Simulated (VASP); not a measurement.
Input of a VASP 6.6.1 run:

The input POSCAR:

```
BaLiF3
1.0
    3.9818943612      0.0000000000      0.0000000000
    0.0000000000      3.9818943612      0.0000000000
    0.0000000000      0.0000000000      3.9818943612
Ba Li F
1 1 3
Direct
    0.0000000000      0.0000000000      0.0000000000
    0.5000000000      0.5000000000      0.5000000000
    0.0000000000      0.5000000000      0.5000000000
    0.5000000000      0.5000000000      0.0000000000
    0.5000000000      0.0000000000      0.5000000000
```

INCAR.step1

```
SYSTEM = BaLiF3
PREC = Accurate
ENCUT = 520
ISMEAR = 0
SIGMA = 0.02
LREAL = .FALSE.
LASPH = .TRUE.
NELM = 100
NBANDS = 25
GGA = PE
ALGO = Normal
EDIFF = 1E-4
LWAVE = .TRUE.
LCHARG = .FALSE.
```

Contents of INCAR.step2:

```
SYSTEM = BaLiF3
PREC = Accurate
ENCUT = 520
EDIFF = 1E-6
ISMEAR = 0
SIGMA = 0.02
LREAL = .FALSE.
LASPH = .TRUE.
NELM = 100
ALGO = Normal
ISIF = 2
LWAVE = .FALSE.
LCHARG = .TRUE.
METAGGA = R2SCAN
LMIXTAU = .TRUE.
LELF = .TRUE.
LVHAR = .TRUE.
NBANDS = 25
ISTART = 1
```

The input KPOINTS:

```
Automatic mesh
0
G
  6 6 6
  0 0 0
```

Potentials or basis: VASP PAW PBE potentials, release 64 (Ba_sv, Li_sv, F).

Run with:

```sh
$ cat potpaw_PBE.64/Ba_sv/POTCAR potpaw_PBE.64/Li_sv/POTCAR potpaw_PBE.64/F/POTCAR > POTCAR
$ cp INCAR.step1 INCAR
$ mpirun -np 1 vasp_std > vasp.out
$ cp INCAR.step2 INCAR
$ mpirun -np 1 vasp_std > vasp.out
```

Estimate the band gap on the k mesh.

7.33 eV, direct.

Caveat: spin-orbit coupling is left out, which moves the levels of the heavy elements. A k mesh can miss the band edges.

Time and hardware: the r2SCAN single point behind this (5 atoms in its input) took 69 s (wall time) on one MPI rank of AMD EPYC 9R45 (Zen 5). The host was shared with other jobs, which can slow a run.
